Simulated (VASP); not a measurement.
# ZnSe (P1) in VASP: single point with PBEsol

Aim: the single point of ZnSe with PBEsol.

Everything below comes from runs of VASP 6.6.1. Logs are shortened: lines on timing, memory, paths and dates and some standing lists are left out, and cuts for length are marked.

## (1) The cell of the first run

The typed cell holds 2 atoms: a = 4.008 Å, b = 4.008 Å, c = 4.008 Å, α = 60.00°, β = 60.00°, γ = 60.00°.

## (2) Single point, PBEsol (one atom moved)

The input, INCAR:

```
PREC = Accurate
ENCUT = 520
EDIFF = 1E-6
ISMEAR = 0
SIGMA = 0.02
LREAL = False
LASPH = True
NELM = 60
ALGO = Normal
ISIF = 2
LWAVE = False
LCHARG = False
GGA = PS
NBANDS = 16
```

The input, KPOINTS:

```
regular mesh
0
Gamma
  8 8 8
```

The input, POSCAR:

```
ZnSe
1.0
    0.0000000000      2.8338000000      2.8338000000
    2.8338000000      0.0000000000      2.8338000000
    2.8338000000      2.8338000000      0.0000000000
Zn Se
1 1
Direct
    0.0000000000      0.0000000000      0.0000000000
    0.6499611829      0.7367915873      0.7852177288
```

Potentials or basis: VASP PAW PBE potentials, release 64 (Zn, Se).

Launch:

```bash
$ cat potpaw_PBE.64/Zn/POTCAR potpaw_PBE.64/Se/POTCAR > POTCAR
$ mpirun -np 1 vasp_std > vasp.out
```

OUTCAR:

```text
PREC = Accurate
   ENCUT = 520
   EDIFF = 1E-6
   ISMEAR = 0
   LREAL = False
   LASPH = True
   NELM = 60
   ISIF = 2
   GGA = PS

 ion  position               nearest neighbor table
   1  0.000  0.000  0.000-   2 2.13   2 2.44   2 2.59   2 2.72
   2  0.650  0.737  0.785-   1 2.13   1 2.44   1 2.59   1 2.72

  LATTYP: Found a face centered cubic cell.
 ALAT       =     5.6676000000

  Lattice vectors:

 A1 = (   0.0000000000,   2.8338000000,   2.8338000000)
 A2 = (   2.8338000000,   0.0000000000,   2.8338000000)
 A3 = (   2.8338000000,   2.8338000000,   0.0000000000)

Analysis of symmetry for initial positions (statically):
=====================================================================
 Subroutine PRICEL returns:
 Original cell was already a primitive cell.

 Routine SETGRP: Setting up the symmetry group for a
 face centered cubic supercell.

 Subroutine GETGRP returns: Found  1 space group operations
 (whereof  1 operations were pure point group operations)
 out of a pool of 48 trial point group operations.

The static configuration has the point symmetry C_1 .

Analysis of symmetry for dynamics (positions and initial velocities):
=====================================================================
 Subroutine PRICEL returns:
 Original cell was already a primitive cell.

 Routine SETGRP: Setting up the symmetry group for a
 face centered cubic supercell.

 Subroutine GETGRP returns: Found  1 space group operations
 (whereof  1 operations were pure point group operations)
 out of a pool of 48 trial point group operations.

The dynamic configuration has the point symmetry C_1 .

 Subroutine INISYM returns: Found  1 space group operations
 (whereof  1 operations are pure point group operations),
 and found     1 'primitive' translations

----------------------------------------------------------------------------------------

                                     Primitive cell

  volume of cell :      45.5132

  direct lattice vectors                    reciprocal lattice vectors
     0.000000000  2.833800000  2.833800000    -0.176441527  0.176441527  0.176441527
     2.833800000  0.000000000  2.833800000     0.176441527 -0.176441527  0.176441527
     2.833800000  2.833800000  0.000000000     0.176441527  0.176441527 -0.176441527

  length of vectors
     4.007598393  4.007598393  4.007598393     0.305605690  0.305605690  0.305605690

[... 78 lines left out ...]
   ENCUT  =  520.0 eV  38.22 Ry    6.18 a.u.   7.45  7.45  7.45*2*pi/ulx,y,z
   NELM   =     60;   NELMIN=  2; NELMDL= -5     # of ELM steps
   EDIFF  = 0.1E-05   stopping-criterion for ELM
   LREAL  =      F    real-space projection
   EDIFFG = 0.1E-04   stopping-criterion for IOM
   NSW    =      0    number of steps for IOM
   IBRION =     -1    ionic relax: 0-MD 1-quasi-New 2-CG
   NFREE  =      0    steps in history (QN), initial steepest desc. (CG)
   ISIF   =      2    stress and relaxation
   ISYM   =      2    0-nonsym 1-usesym 2-fastsym
   POTIM  = 0.5000    time-step for ionic-motion
   TEBEG  =    0.0;   TEEND  =   0.0 temperature during run
   PSTRESS=    0.0 pullay stress
   NELECT =      18.0000    total number of electrons
   NUPDOWN=      -1.0000    fix difference up-down
   EMIN   =  10.00;   EMAX   =-10.00  energy-range for DOS
   EFERMI =   0.00;   METHOD = LEGACY
   ISMEAR =     0;   SIGMA  =   0.02  broadening in eV -4-tet -1-fermi 0-gaus
   EFERMI_NEDOS =   21; number of points for ismear=-14 and -15
   IALGO  =     38    algorithm
   IMIX   =      4    mixing-type and parameters
     AMIX     =   0.40;   BMIX     =  1.00
     AMIX_MAG =   1.60;   BMIX_MAG =  1.00
  volume/ion in A,a.u.               =      22.76       153.57
  Fermi-wavevector in a.u.,A,eV,Ry     =   1.201673  2.270834 19.647073  1.444019
  Thomas-Fermi vector in A             =   2.337476
   LORBIT       =      0    0 simple, 1 ext, 2 COOP (PROOUT), +10 PAW based schemes
   GGA     = PS    functional components
   LHFCALC =     F    Hartree Fock is set to
   AEXX    =    0.0000 exact exchange contribution
   IVDW    =     0    specifies the selected vdW correction
   LEPSILON=     F    determine dielectric tensor
   LRPA    =     F    only Hartree local field effects (RPA)
 non-spin polarized calculation
 Gauss-broadening in eV      SIGMA  =   0.02
  energy-cutoff  :      520.00
  volume of cell :       45.51
 maximum number of plane-waves:      1243
 NGX is ok and might be reduce to    30
   NGX = 15   NGY = 15   NGZ = 15

 number of electron      18.0000011 magnetization

 Free energy of the ion-electron system (eV)
  ---------------------------------------------------
  ext. energy  EPLUGINS =         0.00000000
  ---------------------------------------------------
  free energy    TOTEN  =        -6.27737653 eV

  energy without entropy =       -6.27737653  energy(sigma->0) =       -6.27737653

 E-fermi :   1.8243     XC(G=0):  -9.5195

 val. band max:        1.6804588214   @ k =   0.0000   0.0000   0.0000
 cond. band min:       2.7268763803   @ k =   0.0000   0.0000   0.0000
 fundamental gap:      1.0464175589
 Fermi energy:         1.8242857781

 k-point     1 :       0.0000    0.0000    0.0000
  band No.  band energies     occupation
      1     -11.9461      2.00000
      2      -5.5288      2.00000
      3      -5.3182      2.00000
      4      -5.1576      2.00000
      5      -4.9395      2.00000
      6      -4.9128      2.00000
[... 433 lines left out ...]
      3      -5.2918      2.00000
      4      -5.1069      2.00000
      5      -4.9288      2.00000
      6      -4.9212      2.00000
[... 8 lines left out ...]
     15      12.8637      0.00000
     16      13.0858      0.00000

 [... further k-points ...]

------------------------ aborting loop because EDIFF is reached ----------------------------------------

  FORCE on cell =-STRESS in cart. coord.  units (eV):
  Direction    XX          YY          ZZ          XY          YZ          ZX
  --------------------------------------------------------------------------------------
  -------------------------------------------------------------------------------------
  Total        1.5228122      1.1449368      0.6014625     -2.3319441      1.5645758     -1.7408527
  in kB       53.6067326     40.3045922     21.1729603    -82.0901655     55.0769144    -61.2822968
  external PRESSURE =      38.3614284 kB  Pullay stress =       0.0000000 kB

 VOLUME and BASIS-vectors are now :
 -----------------------------------------------------------------------------
  energy-cutoff  :      520.00
  volume of cell :       45.51
      direct lattice vectors                 reciprocal lattice vectors
     0.000000000  2.833800000  2.833800000    -0.176441527  0.176441527  0.176441527
     2.833800000  0.000000000  2.833800000     0.176441527 -0.176441527  0.176441527
     2.833800000  2.833800000  0.000000000     0.176441527  0.176441527 -0.176441527

 POSITION                                       TOTAL-FORCE (eV/Angst)
 -----------------------------------------------------------------------------------
      0.00000      0.00000      0.00000         1.810416     -1.814961     -2.165268
      4.31307      4.06701      3.92978        -1.810416      1.814961      2.165268
 -----------------------------------------------------------------------------------
    total drift:                                0.000167     -0.000272     -0.000341

  FREE ENERGIE OF THE ION-ELECTRON SYSTEM (eV)
  ---------------------------------------------------
  free  energy   TOTEN  =        -6.2773765264 eV

  energy  without entropy=       -6.2773765264  energy(sigma->0) =       -6.27737653
```

stdout:

```text
POSCAR found type information on POSCAR ZnSe
 POSCAR found :  2 types and       2 ions
 scaLAPACK will be used
 -----------------------------------------------------------------------------
|                                                                             |
|                                                                             |
|     You enforced a specific xc type in the INCAR file but a different       |
|     I HOPE YOU KNOW WHAT YOU ARE DOING!                                     |
|                                                                             |
 -----------------------------------------------------------------------------

 LDA part: xc-table for (Slater+PW92), standard interpolation
 POSCAR, INCAR and KPOINTS ok, starting setup
 FFT: planning ... GRIDC
 FFT: planning ... GRID_SOFT
 FFT: planning ... GRID
 WAVECAR not read
 entering main loop
```

It took 4.4 min on 1 thread of Intel Xeon 8259CL, shared host; peak memory 0.33 GiB.

Results:

* Free energy: -6.2774 eV
* Pressure: 3.8 GPa
* Largest force: 3.356 eV/Å
* Band gap on the k mesh: 1.05 eV, direct

Forces on the atoms (eV/Å):
```
Zn   1.810 -1.815 -2.165
Se  -1.810  1.815  2.165
```

Stress tensor (GPa, compression positive):
```
 5.36 -8.21 -6.13
-8.21  4.03  5.51
-6.13  5.51  2.12
```

Caveat: the cell differs from its parent crystal (one atom moved); the PAW data sets were made with another functional, which shifts forces and pressure a little.
